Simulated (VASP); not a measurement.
**CaHBr: single point with PBE+D3(BJ)**

Crystal: CaHBr.

```xyz
6
Lattice="3.8233 0.0000 0.0000 0.0000 3.8233 0.0000 0.0000 0.0000 7.7891" Properties=species:S:1:pos:R:3 pbc="T T T"
Ca    0.0000    1.9117    1.2714
Ca    1.9117    0.0000    6.5177
H     1.9117    1.9117    0.0000
H     0.0000    0.0000    0.0000
Br    0.0000    1.9117    5.2114
Br    1.9117    0.0000    2.5777
```

```yaml
Program: VASP 6.6.1
Task: single point
Functional: PBE
Dispersion: D3(BJ)
Potentials_or_basis: VASP PAW PBE potentials, release 64 (Ca_sv, H, Br)
Cutoff: 520 eV
k_mesh: 6 × 6 × 4
Occupations: gaussian, width 0.02 eV
Spin: no spin polarisation
```

The pressure is 0.1 GPa and the largest force is 0.012 eV/Å. The band gap on the k mesh is 3.87 eV and the dispersion energy per atom is -0.232 eV.

Forces on the atoms (eV/Å):
```
Ca   0.000  0.000  0.011
Ca   0.000  0.000 -0.011
H    0.000  0.000  0.000
H    0.000  0.000  0.000
Br   0.000  0.000 -0.012
Br   0.000  0.000  0.012
```

Levels at points of the mesh, in eV from the valence-band top:
```
           k point  band 15  band 16  band 17  band 18  band 19  band 20  band 21  band 22
(0.00, 0.00, 0.00)    -1.26    -0.87    -0.87    -0.34     4.00     4.57     5.31     5.31
(0.50, 0.00, 0.00)    -1.11    -1.11    -0.34    -0.34     4.43     4.43     5.35     5.35
(0.50, 0.50, 0.00)    -1.71    -1.71    -1.19    -1.19     3.99     3.99     6.84     6.84
(0.00, 0.00, 0.50)    -0.85    -0.85    -0.33     0.00     3.87     4.46     5.30     5.30
(0.50, 0.00, 0.50)    -1.11    -1.11    -0.97    -0.97     4.85     4.85     5.53     5.53
(0.50, 0.50, 0.50)    -1.77    -1.77    -1.12    -1.12     4.90     4.90     5.73     5.73
```

Wall time 51 s on 1 thread of AMD EPYC 9R45 (Zen 5), with other jobs on the host, peak memory 0.22 GiB.

A k mesh can miss the band edges.
